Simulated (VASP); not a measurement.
# SrMg2 (P6_3/mmc) in VASP: a series of runs, part 2 of 2

VASP 6.6.1. Earlier steps stand in the parts before.

### Step 3. Relaxation of volume and atoms at fixed shape, PBEsol

This run uses another cell than the first one, of 33.62 Å³/atom, 1.043 times its volume.

The input, INCAR:

```
SYSTEM = SrMg2
PREC = Accurate ; ENCUT = 600
EDIFF = 1E-6 ; ISMEAR = -1
SIGMA = 0.1 ; LREAL = .FALSE.
LASPH = .TRUE. ; NELM = 60
ALGO = Normal ; ISIF = 8
LWAVE = .FALSE. ; LCHARG = .FALSE.
GGA = PS ; IBRION = 2
NSW = 50 ; EDIFFG = -0.01
```

The input, KPOINTS:

```
regular mesh
0
G
  7 7 1
  0 0 0
```

The input, POSCAR:

```
SrMg2
1.0
    3.7163380000      0.0000000000      0.0000000000
   -1.8581690000      3.2184431170      0.0000000000
    0.0000000000      0.0000000000     16.8646130000
Sr Mg
2 4
Direct
    0.3333330000      0.6666670000      0.2500000000
    0.6666670000      0.3333330000      0.7500000000
    0.6666670000      0.3333330000      0.4263620000
    0.6666670000      0.3333330000      0.0736380000
    0.3333330000      0.6666670000      0.9263620000
    0.3333330000      0.6666670000      0.5736380000
```

Potentials or basis: VASP PAW PBE potentials, release 64 (Sr_sv, Mg).

Launch:

```console
$ cat potpaw_PBE.64/Sr_sv/POTCAR potpaw_PBE.64/Mg/POTCAR > POTCAR
$ mpirun -np 1 vasp_std > vasp.out
```

OUTCAR:

```text
SYSTEM = SrMg2
   PREC = Accurate
   ENCUT = 600
   EDIFF = 1E-6
   ISMEAR = -1
   LREAL = .FALSE.
   LASPH = .TRUE.
   NELM = 60
   ISIF = 8
   GGA = PS
   IBRION = 2
   NSW = 50
   EDIFFG = -0.01

 ion  position               nearest neighbor table
   1  0.333  0.667  0.250-   3 3.67   4 3.67   3 3.67   4 3.67   3 3.67   4 3.67
   2  0.667  0.333  0.750-   5 3.67   6 3.67   5 3.67   6 3.67   5 3.67   6 3.67
   3  0.667  0.333  0.426-   6 3.28   6 3.28   6 3.28   1 3.67   1 3.67   1 3.67
   4  0.667  0.333  0.074-   5 3.28   5 3.28   5 3.28   1 3.67   1 3.67   1 3.67
   5  0.333  0.667  0.926-   4 3.28   4 3.28   4 3.28   2 3.67   2 3.67   2 3.67
   6  0.333  0.667  0.574-   3 3.28   3 3.28   3 3.28   2 3.67   2 3.67   2 3.67

  LATTYP: Found a hexagonal cell.
 ALAT       =     3.7163380000
 C/A-ratio  =     4.5379653304

  Lattice vectors:

 A1 = (   3.7163380000,   0.0000000000,   0.0000000000)
 A2 = (  -1.8581690000,   3.2184431170,   0.0000000000)
 A3 = (   0.0000000000,   0.0000000000,  16.8646130000)

Analysis of symmetry for initial positions (statically):
=====================================================================
 Subroutine PRICEL returns:
 Original cell was already a primitive cell.

 Routine SETGRP: Setting up the symmetry group for a
 hexagonal supercell.

 Subroutine GETGRP returns: Found 24 space group operations
 (whereof 12 operations were pure point group operations)
 out of a pool of 24 trial point group operations.

The static configuration has the point symmetry D_3d.
 The point group associated with its full space group is D_6h.

Analysis of symmetry for dynamics (positions and initial velocities):
=====================================================================
 Subroutine PRICEL returns:
 Original cell was already a primitive cell.

 Routine SETGRP: Setting up the symmetry group for a
 hexagonal supercell.

 Subroutine GETGRP returns: Found 24 space group operations
 (whereof 12 operations were pure point group operations)
 out of a pool of 24 trial point group operations.

The dynamic configuration has the point symmetry D_3d.
 The point group associated with its full space group is D_6h.

 Subroutine INISYM returns: Found 24 space group operations
 (whereof 12 operations are pure point group operations),
 and found     1 'primitive' translations

----------------------------------------------------------------------------------------

                                     Primitive cell

  volume of cell :     201.7146

  direct lattice vectors                    reciprocal lattice vectors
     3.716338000  0.000000000  0.000000000     0.269082091  0.155354618  0.000000000
    -1.858169000  3.218443117  0.000000000     0.000000000  0.310709235  0.000000000
     0.000000000  0.000000000 16.864613000     0.000000000  0.000000000  0.059295757

  length of vectors
     3.716338000  3.716338000 16.864613000     0.310709235  0.310709235  0.059295757

  position of ions in fractional coordinates (direct lattice)
     0.333333000  0.666667000  0.250000000
     0.666667000  0.333333000  0.750000000
     0.666667000  0.333333000  0.426362000
     0.666667000  0.333333000  0.073638000
     0.333333000  0.666667000  0.926362000
     0.333333000  0.666667000  0.573638000

  ion indices of the primitive-cell ions
   primitive index   ion index
                 1           1
                 2           2
                 3           3
                 4           4
                 5           5
                 6           6

----------------------------------------------------------------------------------------

 KPOINTS: regular mesh

Automatic generation of k-mesh.
 Grid dimensions read from file:
 generate k-points for:    7    7    1

 Generating k-lattice:

  Cartesian coordinates                     Fractional coordinates (reciprocal lattice)
     0.038440299  0.022193517  0.000000000     0.142857143  0.000000000  0.000000000
     0.000000000  0.044387034  0.000000000     0.000000000  0.142857143  0.000000000
     0.000000000  0.000000000  0.059295757     0.000000000  0.000000000  1.000000000

  Length of vectors
     0.044387034  0.044387034  0.059295757

  Shift w.r.t. Gamma in fractional coordinates (k-lattice)
     0.000000000  0.000000000  0.000000000

 Subroutine IBZKPT returns following result:
 ===========================================

 Found      8 irreducible k-points:

 Following reciprocal coordinates:
            Coordinates               Weight
  0.000000  0.000000  0.000000      1.000000
  0.142857  0.000000  0.000000      6.000000
  0.285714  0.000000  0.000000      6.000000
  0.428571  0.000000  0.000000      6.000000
  0.142857  0.142857  0.000000      6.000000
  0.285714  0.142857  0.000000     12.000000
  0.428571  0.142857  0.000000      6.000000
  0.285714  0.285714  0.000000      6.000000
   k-points           NKPTS =      8   k-points in BZ     NKDIM =      8   number of bands    NBANDS=     18
   number of dos      NEDOS =    301   number of ions     NIONS =      6
   total plane-waves  NPLWV = 126000
   dimension x,y,z NGX =    30 NGY =   30 NGZ =  140
   dimension x,y,z NGXF=    60 NGYF=   60 NGZF=  280
   ions per type =               2   4
   NGX,Y,Z   is equivalent  to a cutoff of  13.42, 13.42, 13.80 a.u.
   NGXF,Y,Z  is equivalent  to a cutoff of  26.84, 26.84, 27.60 a.u.
 SYSTEM =  SrMg2
   PREC   = accura    normal or accurate (medium, high low for compatibility)
   ISTART =      0    job   : 0-new  1-cont  2-samecut
   ICHARG =      2    charge: 1-file 2-atom 10-const
   ISPIN  =      1    spin polarized calculation?
   LNONCOLLINEAR =      F non collinear calculations
   LSORBIT =      F    spin-orbit coupling
   LASPH  =      T    aspherical Exc in radial PAW
   ENCUT  =  600.0 eV  44.10 Ry    6.64 a.u.   7.42  7.42 33.68*2*pi/ulx,y,z
   NELM   =     60;   NELMIN=  2; NELMDL= -5     # of ELM steps
   EDIFF  = 0.1E-05   stopping-criterion for ELM
   LREAL  =      F    real-space projection
   EDIFFG = -.1E-01   stopping-criterion for IOM
   NSW    =     50    number of steps for IOM
   IBRION =      2    ionic relax: 0-MD 1-quasi-New 2-CG
   NFREE  =      1    steps in history (QN), initial steepest desc. (CG)
   ISIF   =      8    stress and relaxation
   ISYM   =      2    0-nonsym 1-usesym 2-fastsym
   POTIM  = 0.5000    time-step for ionic-motion
   TEBEG  =    0.0;   TEEND  =   0.0 temperature during run
   PSTRESS=    0.0 pullay stress
   NELECT =      28.0000    total number of electrons
   NUPDOWN=      -1.0000    fix difference up-down
   EMIN   =  10.00;   EMAX   =-10.00  energy-range for DOS
   EFERMI =   0.00;   METHOD = LEGACY
   ISMEAR =    -1;   SIGMA  =   0.10  broadening in eV -4-tet -1-fermi 0-gaus
   EFERMI_NEDOS =   21; number of points for ismear=-14 and -15
   IALGO  =     38    algorithm
   IMIX   =      4    mixing-type and parameters
     AMIX     =   0.40;   BMIX     =  1.00
     AMIX_MAG =   1.60;   BMIX_MAG =  1.00
  volume/ion in A,a.u.               =      33.62       226.87
  Fermi-wavevector in a.u.,A,eV,Ry     =   0.847647  1.601821  9.775860  0.718505
  Thomas-Fermi vector in A             =   1.963186
   LORBIT       =      0    0 simple, 1 ext, 2 COOP (PROOUT), +10 PAW based schemes
   GGA     = PS    functional components
   LHFCALC =     F    Hartree Fock is set to
   AEXX    =    0.0000 exact exchange contribution
   IVDW    =     0    specifies the selected vdW correction
   LEPSILON=     F    determine dielectric tensor
   LRPA    =     F    only Hartree local field effects (RPA)
 conjugate gradient relaxation of ions
 non-spin polarized calculation
  energy-cutoff  :      600.00
  volume of cell :      201.71
 maximum number of plane-waves:      6773
 NGX is ok and might be reduce to    30
   NGX = 15   NGY = 15   NGZ = 67

--------------------------------------- Ionic step        1  -------------------------------------------

 number of electron      28.0000000 magnetization

 Free energy of the ion-electron system (eV)
  ---------------------------------------------------
  ext. energy  EPLUGINS =         0.00000000
  ---------------------------------------------------
  free energy    TOTEN  =        -9.52784254 eV

  energy without entropy =       -9.32229597  energy(sigma->0) =       -9.42506925

------------------------ aborting loop because EDIFF is reached ----------------------------------------

  FORCE on cell =-STRESS in cart. coord.  units (eV):
  Direction    XX          YY          ZZ          XY          YZ          ZX
  --------------------------------------------------------------------------------------
  -------------------------------------------------------------------------------------
  Total       -0.7960962     -0.7960962     -1.3636859     -0.0000000      0.0000000      0.0000000
  in kB       -6.3232261     -6.3232261    -10.8314727     -0.0000000      0.0000000      0.0000000
  external PRESSURE =      -7.8259750 kB  Pullay stress =       0.0000000 kB
[... 65 lines left out ...]
  energy  without entropy=       -9.3373785031  energy(sigma->0) =       -9.44112728

--------------------------------------- Ionic step        3  -------------------------------------------

 number of electron      28.0000000 magnetization

 Free energy of the ion-electron system (eV)
  ---------------------------------------------------
  ext. energy  EPLUGINS =         0.00000000
  ---------------------------------------------------
  free energy    TOTEN  =        -9.54892079 eV

  energy without entropy =       -9.33975976  energy(sigma->0) =       -9.44434028

 E-fermi :   1.9755     XC(G=0):  -8.1296

 val. band max:        1.9417948164   @ k =   0.4286   0.1429   0.0000
 cond. band min:       2.0292025810   @ k =   0.4286   0.0000   0.0000
 fundamental gap:      0.0874077646
 Fermi energy:         1.9755339389

 k-point     1 :       0.0000    0.0000    0.0000
  band No.  band energies     occupation
      1     -33.8448      2.00000
      2     -33.8448      2.00000
      3     -15.8907      2.00000
      4     -15.8906      2.00000
      5     -15.6106      2.00000
      6     -15.6106      2.00000
[... 10 lines left out ...]
     17       5.0367      0.00000
     18       5.0373      0.00000
[... 178 lines left out ...]
  FREE ENERGIE OF THE ION-ELECTRON SYSTEM (eV)
  ---------------------------------------------------
  free  energy   TOTEN  =        -9.5489207943 eV

  energy  without entropy=       -9.3397597646  energy(sigma->0) =       -9.44434028

 reached required accuracy - stopping structural energy minimisation
```

Run time: 91 s. Hardware: 1 thread of Intel Xeon Platinum 8488C (Sapphire Rapids), shared host; peak memory 0.38 GiB.

What came out:

```yaml
Free_energy: -9.5489 eV
Relaxed_volume: 32.27 Å³/atom
Relaxed_cell: a = 3.666 Å, b = 3.666 Å, c = 16.635 Å, α = 90.00°, β = 90.00°, γ = 120.00°
Space_group_after_relaxing_to_0.05_Å: P6_3/mmc (No. 194)
Energy_gained_by_relaxing: 3.5 meV/atom
Ionic_steps: 3
Pressure_after_relaxing: 0.0 GPa
Largest_force_after_relaxing: 0.006 eV/Å
Band_gap_on_the_k_mesh: zero (band 14 reaches 2.17 eV, above the bottom of band 15 at 1.64 eV)
```

Forces on the atoms (eV/Å):
```
Sr   0.000  0.000  0.000
Sr   0.000  0.000  0.000
Mg   0.000  0.000  0.006
Mg   0.000  0.000 -0.006
Mg   0.000  0.000  0.006
Mg   0.000  0.000 -0.006
```

Stress tensor (GPa, compression positive):
```
 0.01  0.00  0.00
 0.00  0.01  0.00
 0.00  0.00 -0.09
```

The path:
```
step  energy change (eV)  largest force (eV/Å)  pressure (GPa)  volume (Å³)
   1              0.0000                0.0074           -0.78       201.71
   2             -0.0170                0.0066           -0.35       196.96
   3             -0.0211                0.0064           -0.02       193.59
```

Final structure:
```yaml
crystal:
  lattice:
    - [3.66578, 0.00000, 0.00000]
    - [-1.83289, 3.17466, 0.00000]
    - [0.00000, 0.00000, 16.63519]
  atoms:
    - { symbol: Sr, position: [0.33333, 0.66667, 0.25000] }
    - { symbol: Sr, position: [0.66667, 0.33333, 0.75000] }
    - { symbol: Mg, position: [0.66667, 0.33333, 0.42640] }
    - { symbol: Mg, position: [0.66667, 0.33333, 0.07360] }
    - { symbol: Mg, position: [0.33333, 0.66667, 0.92640] }
    - { symbol: Mg, position: [0.33333, 0.66667, 0.57360] }
```

Caveat: the k points lie up to 0.38 Å⁻¹ apart in the final cell; the PAW data sets were made with another functional, which shifts forces and pressure a little.
